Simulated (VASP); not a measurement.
# NbAu2 (P6/mmm) in VASP: a series of runs, part 2 of 2

VASP 6.6.1. The steps go on from the part before.

**4. Single point, PBEsol**

This run uses another cell than the first one, of 17.02 Å³/atom.

Input file INCAR:

```
ALGO     = Normal         # electronic algorithm
EDIFF    = 1E-7           # SCF threshold, eV
ENCUT    = 520            # plane-wave cutoff, eV
GGA      = PS             # functional
ISIF     = 2              # what is computed and relaxed
ISMEAR   = -1             # smearing method
LASPH    = T              # aspherical terms in the spheres
LCHARG   = F              # write CHGCAR
LREAL    = F              # projectors in reciprocal space
LWAVE    = F              # write WAVECAR
NBANDS   = 24             # bands
NELM     = 100            # most SCF steps
PREC     = Accurate       # precision mode
SIGMA    = 0.15           # smearing width, eV
```

Input file KPOINTS:

```
k-points
0
Gamma
  7 7 11
```

Input file POSCAR:

```
NbAu2
1.0
    4.6405306911      0.0000000000      0.0000000000
   -2.3202653455      4.0188173533      0.0000000000
    0.0000000000      0.0000000000      2.7380137700
Nb Au
1 2
Direct
    0.0000000000      0.0000000000      0.0000000000
    0.3333333333      0.6666666667      0.5000000000
    0.6666666667      0.3333333333      0.5000000000
```

Potentials or basis: VASP PAW PBE potentials, release 64 (Nb_sv, Au).

Command:

```bash
$ cat potpaw_PBE.64/Nb_sv/POTCAR potpaw_PBE.64/Au/POTCAR > POTCAR
$ mpirun -np 1 vasp_std > vasp.out
```

OUTCAR:

```text
EDIFF = 1E-7
   ENCUT = 520
   GGA = PS
   ISIF = 2
   ISMEAR = -1
   LASPH = T
   LREAL = F
   NELM = 100
   PREC = Accurate

 ion  position               nearest neighbor table
   1  0.000  0.000  0.000-   2 3.01   2 3.01   3 3.01   3 3.01   2 3.01   3 3.01   2 3.01   3 3.01
                             3 3.01   3 3.01   2 3.01   2 3.01
   2  0.333  0.667  0.500-   3 2.68   3 2.68   3 2.68   1 3.01   1 3.01   1 3.01   1 3.01   1 3.01
                             1 3.01
[... 849 lines left out ...]
  Direction    XX          YY          ZZ          XY          YZ          ZX
  --------------------------------------------------------------------------------------
  -------------------------------------------------------------------------------------
  Total       -0.8671488     -0.8671488     -0.8502045     -0.0000000      0.0000000     -0.0000000
  in kB      -27.2083788    -27.2083773    -26.6767219     -0.0000000      0.0000000     -0.0000000
  external PRESSURE =     -27.0311593 kB  Pullay stress =       0.0000000 kB

 VOLUME and BASIS-vectors are now :
 -----------------------------------------------------------------------------
  energy-cutoff  :      520.00
  volume of cell :       51.06
      direct lattice vectors                 reciprocal lattice vectors
     4.640530691  0.000000000  0.000000000     0.215492595  0.124414711  0.000000000
    -2.320265346  4.018817353  0.000000000     0.000000000  0.248829422  0.000000000
     0.000000000  0.000000000  2.738013770     0.000000000  0.000000000  0.365228258

 POSITION                                       TOTAL-FORCE (eV/Angst)
 -----------------------------------------------------------------------------------
      0.00000      0.00000      0.00000        -0.000000      0.000000      0.000000
     -0.00000      2.67921      1.36901         0.000000      0.000000     -0.000000
      2.32027      1.33961      1.36901        -0.000000      0.000000      0.000000
 -----------------------------------------------------------------------------------
    total drift:                                0.000000      0.000000     -0.000000

  FREE ENERGIE OF THE ION-ELECTRON SYSTEM (eV)
  ---------------------------------------------------
  free  energy   TOTEN  =       -19.4442751216 eV

  energy  without entropy=      -19.3711809515  energy(sigma->0) =      -19.40772804
```

Wall time 56 s (1 thread of AMD EPYC 7R13, shared host); peak memory 0.18 GiB.

Results:

- Free energy: -19.4443 eV
- Pressure: -2.7 GPa
- Band gap on the k mesh: zero (an odd number of electrons rules out a gap without spin polarisation)

Levels at points of the mesh, in eV from the Fermi level:
```tsv
k point	band 14	band 15	band 16	band 17	band 18	band 19	band 20	band 21	band 22	band 23
(0.00, 0.00, 0.00)	-3.30	-3.30	-2.37	-2.14	-2.14	2.75	2.79	2.79	5.98	5.98
```

Caveat: the PAW data sets were made with another functional, which shifts forces and pressure a little; spin-orbit coupling is left out, which moves the levels of the heavy elements.

**5. Single point, PBEsol**

This run uses another cell than the first one, of 17.35 Å³/atom.

Input file INCAR:

```
ALGO = Normal ; EDIFF = 1E-7
ENCUT = 520 ; GGA = PS
ISIF = 2 ; ISMEAR = -1
LASPH = True ; LCHARG = False
LREAL = False ; LWAVE = False
NBANDS = 24 ; NELM = 100
PREC = Accurate ; SIGMA = 0.15
```

KPOINTS is that of step 4.

Input file POSCAR:

```
NbAu2
1.0
    4.6706648516      0.0000000000      0.0000000000
   -2.3353324258      4.0449143011      0.0000000000
    0.0000000000      0.0000000000      2.7557935784
Nb Au
1 2
Direct
    0.0000000000      0.0000000000      0.0000000000
    0.3333333333      0.6666666667      0.5000000000
    0.6666666667      0.3333333333      0.5000000000
```

Command:

```bash
$ cat potpaw_PBE.64/Nb_sv/POTCAR potpaw_PBE.64/Au/POTCAR > POTCAR
$ mpirun -np 1 vasp_std > vasp.out
```

It took 70 s on 1 thread of AMD EPYC 7R13, shared host; peak memory 0.18 GiB.

Results (log left out):

* Free energy: -19.4169 eV
* Pressure: -6.2 GPa
* Band gap on the k mesh: zero (an odd number of electrons rules out a gap without spin polarisation)

Levels at points of the mesh, in eV from the Fermi level:
```
           k point  band 14  band 15  band 16  band 17  band 18  band 19  band 20  band 21  band 22  band 23
(0.00, 0.00, 0.00)    -3.25    -3.25    -2.32    -2.07    -2.07     2.67     2.72     2.72     5.86     5.86
```

Caveat: the cell stands under tension; the PAW data sets were made with another functional, which shifts forces and pressure a little; spin-orbit coupling is left out, which moves the levels of the heavy elements.

**6. Single point, PBEsol**

This run uses another cell than the first one, of 17.69 Å³/atom.

Input file INCAR:

```
SYSTEM = NbAu2
PREC = Accurate ; ENCUT = 520
EDIFF = 1E-6 ; ISMEAR = -1
SIGMA = 0.15 ; LREAL = .FALSE.
LASPH = .TRUE. ; NELM = 80
ALGO = Normal ; ISIF = 2
LWAVE = .FALSE. ; LCHARG = .TRUE.
GGA = PS ; LELF = .TRUE.
LVHAR = .TRUE. ; NBANDS = 24
```

Input file KPOINTS:

```
regular mesh
0
G
  7 7 11
  0 0 0
```

Input file POSCAR:

```
NbAu2
1.0
    4.7004151114      0.0000000000      0.0000000000
   -2.3502075557      4.0706787811      0.0000000000
    0.0000000000      0.0000000000      2.7733468770
Nb Au
1 2
Direct
    0.0000000000      0.0000000000      0.0000000000
    0.3333333333      0.6666666667      0.5000000000
    0.6666666667      0.3333333333      0.5000000000
```

Potentials or basis: VASP PAW PBE potentials, release 64 (Nb_sv, Au).

Command:

```bash
$ cat potpaw_PBE.64/Nb_sv/POTCAR potpaw_PBE.64/Au/POTCAR > POTCAR
$ mpirun -np 1 vasp_std > vasp.out
```

It took 67 s on 1 thread of AMD EPYC 7R13, shared host; peak memory 0.19 GiB.

The run converged. Its results:

| Item | Value |
| --- | --- |
| Free energy | -19.3686 eV |
| Pressure | -9.4 GPa |
| Band gap on the k mesh | zero (an odd number of electrons rules out a gap without spin polarisation) |

Levels at points of the mesh, in eV from the Fermi level:
```csv
k point,band 16,band 17,band 18,band 19,band 20,band 21
"(0.00, 0.00, 0.00)",-2.27,-2.00,-2.00,2.60,2.66,2.66
```

Caveat: the cell stands under tension; the PAW data sets were made with another functional, which shifts forces and pressure a little; spin-orbit coupling is left out, which moves the levels of the heavy elements.

**7. Summary**

| cell | gap on the mesh (eV) | pressure (GPa) |
| --- | --- | --- |
| a = 4.579, b = 4.579, c = 2.702 Å, angles 90.0, 90.0, 120.0°, 3 atoms | none | 5.8 |
| a = 4.610, b = 4.610, c = 2.720 Å, angles 90.0, 90.0, 120.0°, 3 atoms | none | 1.3 |
| a = 4.641, b = 4.641, c = 2.738 Å, angles 90.0, 90.0, 120.0°, 3 atoms | none | -2.7 |
| a = 4.671, b = 4.671, c = 2.756 Å, angles 90.0, 90.0, 120.0°, 3 atoms | none | -6.2 |
| a = 4.700, b = 4.700, c = 2.773 Å, angles 90.0, 90.0, 120.0°, 3 atoms | none | -9.4 |

Alike in all rows: task single point; level PBEsol; potentials or basis VASP PAW PBE potentials, release 64 (Nb_sv, Au); no spin polarisation; k mesh 7 × 7 × 11; cutoff (eV) 520; smearing fermi-dirac 0.15 eV.

Caveats: the PAW data sets were made with another functional, which shifts forces and pressure a little; spin-orbit coupling is left out, which moves the levels of the heavy elements; the cell stands under tension (at least some runs); the cell stands under pressure (at least some runs).

Absolute energies hang on the potentials; compare differences alone.
